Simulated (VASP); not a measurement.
# Sr3V2O8 with rev-vdW-DF2 + U: from relaxation to properties, part 2 of 6

Aim: relax Sr3V2O8 with rev-vdW-DF2 + U, compute its properties on that cell and hold them against experiment. Left out of this account: 2 further runs (self-consistent run: a volume scan without its fit). The start is a cell from a database of measured crystal structures.

VASP 6.6.1; rev-vdW-DF2, DFT+U (V d 3 eV), spin-polarised from a ferromagnetic start; plane waves and PAW (Sr_sv, V_sv, O).

So far: Set-up; Full relaxation (rev-vdW-DF2 + U).

## 2. Full relaxation (rev-vdW-DF2 + U) (continued)

From OUTCAR (step 2):

```text
ion  position               nearest neighbor table
   1  0.000  0.000  0.000-   9 2.62  13 2.62  10 2.62  11 2.62  12 2.62   8 2.62   6 3.25   7 3.25
                             6 3.25   6 3.25   7 3.25   7 3.25   4 3.55   5 3.55   5 3.55   4 3.55
   2  0.797  0.797  0.392-   6 2.46   9 2.66   8 2.66  10 2.66  12 2.88  11 2.88  11 2.88  12 2.88
                            13 2.88  13 2.88   5 3.45   5 3.45   5 3.45   3 3.55   3 3.55   3 3.55
   3  0.203  0.203  0.608-   7 2.46  13 2.66  12 2.66  11 2.66   8 2.88  10 2.88  10 2.88   8 2.88
                             9 2.88   9 2.88   4 3.45   4 3.45   4 3.45   2 3.55   2 3.55   2 3.55
   4  0.594  0.594  0.783-   6 1.62   9 1.66   8 1.66  10 1.66   3 3.45   3 3.45   3 3.45   1 3.55
                             1 3.55   1 3.55
   5  0.406  0.406  0.217-   7 1.62  13 1.66  12 1.66  11 1.66   2 3.45   2 3.45   2 3.45   1 3.55
                             1 3.55   1 3.55
   6  0.675  0.675  0.025-   4 1.62   2 2.46   1 3.25   1 3.25   1 3.25
   7  0.325  0.325  0.975-   5 1.62   3 2.46   1 3.25   1 3.25   1 3.25
   8  0.727  0.245  0.700-   4 1.66   1 2.62   2 2.66   3 2.88   3 2.88
   9  0.727  0.727  0.700-   4 1.66   1 2.62   2 2.66   3 2.88   3 2.88
  10  0.245  0.727  0.700-   4 1.66   1 2.62   2 2.66   3 2.88   3 2.88
  11  0.273  0.755  0.300-   5 1.66   1 2.62   3 2.66   2 2.88   2 2.88
  12  0.755  0.273  0.300-   5 1.66   1 2.62   3 2.66   2 2.88   2 2.88
  13  0.273  0.273  0.300-   5 1.66   1 2.62   3 2.66   2 2.88   2 2.88

  LATTYP: Found a trigonal (rhomboedric) cell.
 ALAT       =     7.4445979965
 COS(alpha) =     0.7149136125

 Subroutine GETGRP returns: Found 12 space group operations
 (whereof 12 operations were pure point group operations)

The static configuration has the point symmetry D_3d.

 Found     13 irreducible k-points:

   k-points           NKPTS =     13   k-points in BZ     NKDIM =     13   number of bands    NBANDS=     74

   dimension x,y,z NGX =    42 NGY =   42 NGZ =   56
   dimension x,y,z NGXF=    84 NGYF=   84 NGZF=  112

   ENCUT  =  520.0 eV  38.22 Ry    6.18 a.u.  10.45 10.45 13.84*2*pi/ulx,y,z

   NELECT =     104.0000    total number of electrons

 k-points in reciprocal lattice and weights: Automatic mesh
   0.00000000  0.00000000  0.00000000       0.016
   0.25000000  0.00000000  0.00000000       0.094
   0.50000000  0.00000000  0.00000000       0.047
   0.25000000  0.25000000  0.00000000       0.094
   0.50000000  0.25000000  0.00000000       0.188
  -0.25000000  0.25000000  0.00000000       0.094
   0.50000000  0.50000000  0.00000000       0.047
   0.00000000  0.00000000  0.25000000       0.031
   0.25000000  0.00000000  0.25000000       0.094
   0.50000000  0.00000000  0.25000000       0.094
   0.25000000  0.25000000  0.25000000       0.094
   0.50000000  0.25000000  0.25000000       0.094
   0.00000000  0.00000000  0.50000000       0.016

atom =   4  type =  2  l = 2

 onsite density matrix

spin component  1

  0.3278 -0.0000 -0.0000  0.0761  0.0000
 -0.0000  0.2905 -0.0000 -0.0000  0.0761
 -0.0000 -0.0000  0.3858  0.0000 -0.0000
  0.0761 -0.0000  0.0000  0.2905 -0.0000
  0.0000  0.0761 -0.0000 -0.0000  0.3278

spin component  2

 occupancies and eigenvectors

  o =  0.2308  v =  0.0000  0.0000  0.0000  0.0000  0.0000  0.0000  0.7867 -0.0000 -0.0000 -0.6173      0.0000  0.0000  0.0000  0.0000  0.0000  0.0000  0.0000  0.0000  0.0000  0.0000
  o =  0.2308  v =  0.0000  0.0000  0.0000  0.0000  0.0000 -0.6173  0.0000 -0.0000  0.7867 -0.0000      0.0000  0.0000  0.0000  0.0000  0.0000  0.0000  0.0000  0.0000  0.0000  0.0000
  o =  0.2308  v = -0.0000 -0.7867  0.0000  0.0000  0.6173  0.0000  0.0000  0.0000  0.0000  0.0000      0.0000  0.0000  0.0000  0.0000  0.0000  0.0000  0.0000  0.0000  0.0000  0.0000
  o =  0.2308  v = -0.6173  0.0000 -0.0000  0.7867 -0.0000  0.0000  0.0000  0.0000  0.0000  0.0000      0.0000  0.0000  0.0000  0.0000  0.0000  0.0000  0.0000  0.0000  0.0000  0.0000
  o =  0.3858  v =  0.0000  0.0000  0.0000  0.0000  0.0000  0.0000 -0.0000 -1.0000  0.0000 -0.0000      0.0000  0.0000  0.0000  0.0000  0.0000  0.0000  0.0000  0.0000  0.0000  0.0000
  o =  0.3858  v =  0.0000 -0.0000 -1.0000  0.0000 -0.0000  0.0000  0.0000  0.0000  0.0000  0.0000      0.0000  0.0000  0.0000  0.0000  0.0000  0.0000  0.0000  0.0000  0.0000  0.0000
  o =  0.3875  v =  0.0000  0.0000  0.0000  0.0000  0.0000 -0.0000 -0.6173  0.0000 -0.0000 -0.7867      0.0000  0.0000  0.0000  0.0000  0.0000  0.0000  0.0000  0.0000  0.0000  0.0000
  o =  0.3875  v =  0.0000  0.0000  0.0000  0.0000  0.0000  0.7867 -0.0000  0.0000  0.6173 -0.0000      0.0000  0.0000  0.0000  0.0000  0.0000  0.0000  0.0000  0.0000  0.0000  0.0000
  o =  0.3875  v = -0.0000 -0.6173  0.0000 -0.0000 -0.7867  0.0000  0.0000  0.0000  0.0000  0.0000      0.0000  0.0000  0.0000  0.0000  0.0000  0.0000  0.0000  0.0000  0.0000  0.0000
  o =  0.3875  v =  0.7867 -0.0000  0.0000  0.6173 -0.0000  0.0000  0.0000  0.0000  0.0000  0.0000      0.0000  0.0000  0.0000  0.0000  0.0000  0.0000  0.0000  0.0000  0.0000  0.0000

atom =   5  type =  2  l = 2

 onsite density matrix

spin component  1

spin component  2

 occupancies and eigenvectors

 average (electrostatic) potential at core
       1 -36.6036       2 -36.5846       3 -36.5846       4 -78.5808       5 -78.5808
       6 -71.7189       7 -71.7189       8 -71.7895       9 -71.7895      10 -71.7895
      11 -71.7895      12 -71.7895      13 -71.7895

 E-fermi :   1.8653

 spin component 1
 k-point     1 :       0.0000    0.0000    0.0000
  band No.  band energies     occupation
    ...
     48       1.0337      1.00000
     49       1.1580      1.00000
     50       1.1580      1.00000
     51       1.2301      1.00000
     52       1.4899      1.00000
     53       5.4887      0.00000
     54       5.4887      0.00000
     55       5.5252      0.00000
     56       5.5252      0.00000
     57       6.3444      0.00000
    ...

 k-point     2 :       0.2500    0.0000    0.0000
  band No.  band energies     occupation
    ...
     48       1.0239      1.00000
     49       1.1055      1.00000
     50       1.1326      1.00000
     51       1.1953      1.00000
     52       1.2652      1.00000
     53       5.3906      0.00000
     54       5.5436      0.00000
     55       5.6218      0.00000
     56       5.6793      0.00000
     57       6.4459      0.00000
    ...

 k-point     3 :       0.5000    0.0000    0.0000
  band No.  band energies     occupation
    ...
     48       0.8545      1.00000
     49       0.9711      1.00000
     50       1.0872      1.00000
     51       1.1983      1.00000
     52       1.2659      1.00000
     53       5.2419      0.00000
     54       5.6497      0.00000
     55       5.7277      0.00000
     56       5.8378      0.00000
     57       6.2058      0.00000
    ...

 k-point     4 :       0.2500    0.2500    0.0000
  band No.  band energies     occupation
    ...
     48       0.9486      1.00000
     49       1.0691      1.00000
     50       1.2015      1.00000
     51       1.2148      1.00000
     52       1.3425      1.00000
     53       5.4686      0.00000
     54       5.5389      0.00000
     55       5.5692      0.00000
     56       5.6507      0.00000
     57       6.3653      0.00000
    ...

 k-point     5 :       0.5000    0.2500    0.0000
  band No.  band energies     occupation
    ...
     48       0.9209      1.00000
     49       1.0133      1.00000
     50       1.1036      1.00000
     51       1.1893      1.00000
     52       1.2918      1.00000
     53       5.3930      0.00000
     54       5.5503      0.00000
     55       5.6691      0.00000
     56       5.7387      0.00000
     57       6.2907      0.00000
    ...

 k-point     6 :      -0.2500    0.2500    0.0000
  band No.  band energies     occupation
    ...
     48       0.9204      1.00000
     49       1.0058      1.00000
     50       1.0867      1.00000
     51       1.1706      1.00000
     52       1.2217      1.00000
     53       5.3908      0.00000
     54       5.5297      0.00000
     55       5.7093      0.00000
     56       5.7590      0.00000
     57       6.3184      0.00000
    ...

Total vdW correction in eV:     17.8635947

  Total        0.0243802      0.0243802      0.0497148     -0.0000000      0.0000000      0.0000000
  in kB        0.2112143      0.2112143      0.4306959     -0.0000000      0.0000000      0.0000000
  external PRESSURE =       0.2843748 kB  Pullay stress =       0.0000000 kB

  energy-cutoff  :      520.00
  volume of cell :      184.94
      direct lattice vectors                 reciprocal lattice vectors
     2.815395351  4.876407791 -0.000000000     0.177594951  0.102534493  0.049490609
    -2.815395351  4.876407791 -0.000000000    -0.177594951  0.102534493  0.049490609
    -0.000000000 -3.250938528  6.735284574     0.000000000  0.000000000  0.148471826

 POSITION                                       TOTAL-FORCE (eV/Angst)
 -----------------------------------------------------------------------------------
     -0.00000      0.00000      0.00000        -0.000000     -0.000000      0.000000
     -0.00000      6.50188      2.65969        -0.000000      0.000000     -0.002470
     -0.00000     -0.00000      4.07560        -0.000000     -0.000000      0.002470
     -0.00000      3.25094      5.26733        -0.000000      0.000000     -0.003555
     -0.00000      3.25094      1.46795        -0.000000     -0.000000      0.003555
     -0.00000      6.50188      0.24799        -0.000000     -0.000000      0.005023
     -0.00000     -0.00000      6.48729        -0.000000      0.000000     -0.005023
      1.41287      2.43522      4.67922         0.006968     -0.004023     -0.002814
     -0.00000      4.88238      4.67922        -0.000000      0.008045     -0.002814
     -1.41287      2.43522      4.67922        -0.006968     -0.004023     -0.002814
     -1.41287      4.06666      2.05607        -0.006968      0.004023      0.002814
      1.41287      4.06666      2.05607         0.006968      0.004023      0.002814
     -0.00000      1.61949      2.05607        -0.000000     -0.008045      0.002814
 -----------------------------------------------------------------------------------
    total drift:                                0.000000     -0.000000     -0.000000

  FREE ENERGIE OF THE ION-ELECTRON SYSTEM (eV)
  ---------------------------------------------------
  free  energy   TOTEN  =       -72.2281606940 eV

  energy  without entropy=      -72.2281606940  energy(sigma->0) =      -72.22816069

Total vdW correction in eV:     17.8636034

 reached required accuracy - stopping structural energy minimisation

 total charge
# of ion       s       p       d       tot
------------------------------------------
    1        1.992   5.753   0.171   7.916
    2        1.996   5.764   0.196   7.955
    3        1.996   5.764   0.196   7.955
    4        2.416   6.446   3.195  12.056
    5        2.416   6.446   3.195  12.056
    6        1.573   3.425   0.000   4.998
    7        1.573   3.425   0.000   4.998
    8        1.570   3.442   0.000   5.012
    9        1.570   3.442   0.000   5.012
   10        1.570   3.442   0.000   5.012
   11        1.570   3.442   0.000   5.012
   12        1.570   3.442   0.000   5.012
   13        1.570   3.442   0.000   5.012
--------------------------------------------------
tot         23.377  57.674   6.952  88.003

 magnetization (x)
# of ion       s       p       d       tot
------------------------------------------
    1        0.000  -0.000   0.000   0.000
    2        0.000  -0.000  -0.000  -0.000
    3        0.000  -0.000  -0.000  -0.000
    4       -0.000  -0.000   0.000   0.000
    5       -0.000  -0.000   0.000   0.000
    6        0.000   0.000   0.000   0.000
    7        0.000   0.000   0.000   0.000
    8       -0.000  -0.000   0.000  -0.000
    9       -0.000  -0.000   0.000  -0.000
   10       -0.000  -0.000   0.000  -0.000
   11       -0.000  -0.000   0.000  -0.000
   12       -0.000  -0.000   0.000  -0.000
   13       -0.000  -0.000   0.000  -0.000
--------------------------------------------------
tot          0.000  -0.000   0.000  -0.000

[... 1 further part left out ...]
```

CONTCAR:

```
Sr3V2O8
   1.00000000000000
     2.8153953510480352    4.8764077913744188   -0.0000000000000000
    -2.8153953510480352    4.8764077913744188   -0.0000000000000000
    -0.0000000000000000   -3.2509385275829468    6.7352845743799143
  Sr              V               O
     3     2     8
Direct
     0.0000000000000000    0.0000000000000000    0.0000000000000000
     0.7982961709996608    0.7982961709996608    0.3948885129989818
     0.2017038290003394    0.2017038290003394    0.6051114870010180
     0.5940169430505780    0.5940169430505780    0.7820508291517402
     0.4059830569494224    0.4059830569494224    0.2179491708482600
     0.6789399833305463    0.6789399833305463    0.0368199499916384
     0.3210600166694540    0.3210600166694540    0.9631800500083618
     0.7321899012088268    0.2303519877307888    0.6947317901484247
     0.7321899012088164    0.7321899012088164    0.6947317901484247
     0.2303519877307888    0.7321899012088268    0.6947317901484247
     0.2678100987911733    0.7696480122692115    0.3052682098515754
     0.7696480122692116    0.2678100987911733    0.3052682098515754
     0.2678100987911837    0.2678100987911837    0.3052682098515754
```

The moments of the start collapse, so the state is non-magnetic; other starts or orders were not tried. The gap is read on the k-mesh alone, so it is an upper bound where the band edges lie off the mesh. The PAW data sets were made with PBE, which is usual practice but a small mismatch for other functionals. The run keeps the 12 symmetry operations of its start, so it cannot find a distortion of lower symmetry.

Relaxation path:

| step | energy less that of the first step (eV) | largest force (eV/Å) | pressure (GPa) | volume (Å³) |
| --- | --- | --- | --- | --- |
| 1 | 0.0000 | 4.7752 | 11.75 | 183.35 |
| 2 | 3.3920 | 4.8268 | -19.61 | 212.19 |
| 3 | -1.0718 | 0.9584 | -2.90 | 191.41 |
| 4 | -1.0821 | 0.8605 | -1.99 | 190.75 |
| 5 | -1.0828 | 0.8264 | -1.68 | 190.53 |
| 6 | -1.0587 | 2.0642 | -1.09 | 187.55 |
| 7 | -1.1212 | 0.3946 | -1.51 | 189.21 |
| 8 | -1.1503 | 0.1222 | 0.01 | 185.52 |
| 9 | -1.1507 | 0.1209 | 0.24 | 185.03 |
| 10 | -1.1528 | 0.1272 | -0.20 | 185.15 |
| 11 | -1.1528 | 0.1278 | -0.20 | 185.15 |
| 12 | -1.1541 | 0.0589 | -0.06 | 184.93 |
| 13 | -1.1541 | 0.0673 | -0.09 | 184.92 |
| 14 | -1.1541 | 0.0517 | 0.12 | 184.75 |
| 15 | -1.1542 | 0.0101 | 0.04 | 184.84 |
| 16 | -1.1543 | 0.0112 | 0.01 | 184.88 |
| 17 | -1.1543 | 0.0189 | -0.01 | 184.92 |
| 18 | -1.1543 | 0.0124 | -0.02 | 184.94 |
| 19 | -1.1543 | 0.0135 | -0.03 | 184.97 |
| 20 | -1.1543 | 0.0109 | -0.06 | 184.96 |
| 21 | -1.1543 | 0.0109 | 0.01 | 184.93 |
| 22 | -1.1543 | 0.0085 | 0.03 | 184.94 |

| conventional cell, symmetrised | before | after | change |
| --- | --- | --- | --- |
| a (Å) | 5.621 | 5.631 | +0.2 % |
| b (Å) | 5.621 | 5.631 | +0.2 % |
| c (Å) | 20.100 | 20.206 | +0.5 % |
| volume (Å³/atom) | 14.10 | 14.23 | +0.9 % |

The atoms that moved most (Å, as changes of fractional coordinates times the final cell):

| atom | dx | dy | dz | length |
| --- | --- | --- | --- | --- |
| O7 | 0.000 | 0.000 | -0.082 | 0.082 |
| O6 | 0.000 | 0.000 | 0.082 | 0.082 |
| O13 | 0.000 | -0.064 | 0.035 | 0.072 |
| O9 | 0.000 | 0.064 | -0.035 | 0.072 |
| O11 | -0.055 | 0.032 | 0.035 | 0.072 |
| O12 | 0.055 | 0.032 | 0.035 | 0.072 |
| O8 | 0.055 | -0.032 | -0.035 | 0.072 |
| O10 | -0.055 | -0.032 | -0.035 | 0.072 |

Final coordinates:

```xyz
13
Lattice="2.8154 4.8764 0.0000 -2.8154 4.8764 0.0000 0.0000 -3.2509 6.7353" Properties=species:S:1:pos:R:3 pbc="T T T"
Sr    0.0000    0.0000    0.0000
Sr    0.0000    6.5019    2.6597
Sr    0.0000    0.0000    4.0756
V     0.0000    3.2509    5.2673
V     0.0000    3.2509    1.4679
O     0.0000    6.5019    0.2480
O     0.0000    0.0000    6.4873
O     1.4129    2.4352    4.6792
O     0.0000    4.8824    4.6792
O    -1.4129    2.4352    4.6792
O    -1.4129    4.0667    2.0561
O     1.4129    4.0667    2.0561
O     0.0000    1.6195    2.0561
```

Numbers from this step:

```
electrons                       : 104
bands                           : 74
irreducible k-points            : 13
symmetry operations             : 12
free energy (TOTEN)             : -72.2282 eV
Fermi energy                    : 1.865 eV
pressure                        : 0.02844 GPa
metallic                        : no
valence top at k                : 0, 0, 0
conduction bottom at k          : 0.5, 0, 0
least direct gap at k           : 0.25, 0, 0.25
SCF cycles over all ionic steps : 168
gap on the k-mesh               : 3.752 eV
least direct gap on the k-mesh  : 3.940 eV
```

The spin moment in the PAW sphere vanishes on all atoms.

It ends with a largest force of 0.009 eV/Å and a pressure of 0.03 GPa. The volume lies +0.9 % from that of the database's start.

Wall times in the study that this comes from, which may hold more runs than are used here (VASP, rev-vdW-DF2+U, spin-polarised, Sr3V2O8, 13 atoms, cutoff 520 eV), all on 8 MPI ranks of Intel Xeon Platinum 8488C (Sapphire Rapids), shared host:

| run | k-mesh | wall time |
| --- | --- | --- |
| cell relaxation | 4×4×4 | 49 min |
| SCF | 4×4×4 | 2.2 min |
| SCF and bands | 4×4×4 | 13 min |
| SCF and DOS | 6×6×6 | 7.6 min |
| finite displacements | 4×4×4 | 75 min |

[end of part 2 of 6]

[Lines on the potential files, build, host, timing and source positions are cut from VASP's logs without a mark.]

[Logs are printed without paths, hosts, clocks, repeated set-up lines and the standing remarks that a program may print on its own settings, such as how far it seeks lower states.]

[Hosts, paths, dates, database ids (printed as entryN), source tags and the programs' standing remarks are cut or masked in the printed files.]

[A measured line is paired with the nearest computed mode of its activity, which favours agreement.]

[In band tables of VASP the shares of atoms and orbitals are scaled to a sum of 1 inside the atoms' spheres.]
